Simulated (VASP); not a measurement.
Computed with PBE GGA, VASP's PBE PAW potentials (set 64) (plane waves; VASP 6.6.1). For the first row: Numerical set-up: 520 eV cut-off, 7×7×7 Γ-centred mesh, Gaussian smearing of 0.050 eV, potentials Cd Se.

```tsv
system	energy (eV/atom)
CdSe (zinc blende)	-2.7493
Cd atom	-0.0143
Se atom	-0.8862
```

Atoms are spin-polarised in a large box without symmetry, with the spin fixed by Hund's rule, and may not be in the lowest state of each functional; no zero-point energy is added.

**Question.** What is the cohesive energy per atom of CdSe?

**Answer.** The references average (1×(-0.0143) + 1×(-0.8862))/2 = -0.4502 eV, so the cohesive energy is -0.4502 − (-2.7493) = 2.299 eV/atom. Measured: 2.463 eV/atom (as given by A. S. Verma et al., Pramana (2010), arXiv:1001.1248).
